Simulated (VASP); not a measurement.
The cell holds one Mo (bcc) (100) slab, with vacuum along c, ions free to move until forces fall under 0.03 eV/Å, no reconstruction beyond this cell, dipole correction on.

Input:

```
CELL_PARAMETERS angstrom
      3.16402     0.00000     0.00000
      0.00000     3.16402     0.00000
      0.00000     0.00000    30.88690
ATOMIC_POSITIONS crystal
  Mo 0.50000 0.00000 0.27461
  Mo 0.00000 0.50000 0.31913
  Mo 0.50000 0.00000 0.37294
  Mo 0.00000 0.50000 0.42239
  Mo 0.50000 0.00000 0.47524
  Mo 0.00000 0.50000 0.52476
  Mo 0.50000 0.00000 0.57761
  Mo 0.00000 0.50000 0.62706
  Mo 0.50000 0.00000 0.68087
  Mo 0.00000 0.50000 0.72539
```

All values below come from PBE GGA, VASP's PBE PAW potentials (set 64) (plane waves; VASP). Run with 400 eV cut-off, 9×9×1 Γ-centred mesh, first-order Methfessel-Paxton smearing of 0.10 eV, potentials Mo_sv.

Slab and bulk use different k-meshes, so the surface energy is good to a few per cent at best.

Q: Predict its surface energy, work function, band gap (on the k-mesh).

A: 
```
Quantity                                                     Value
------------------------  ----------------------------------------
surface energy                                           3.15 J/m²
work function                                              3.87 eV
band gap (on the k-mesh)  none (metal, semimetal or under 0.01 eV)
```

Measured: work function 4.45 eV (computed value off by -0.58 eV), as given by Richard Tran et al., Surface Science (2019), arXiv:1902.07811.

The cell is a thin slab with vacuum, built from Mo (bcc): (100) face.
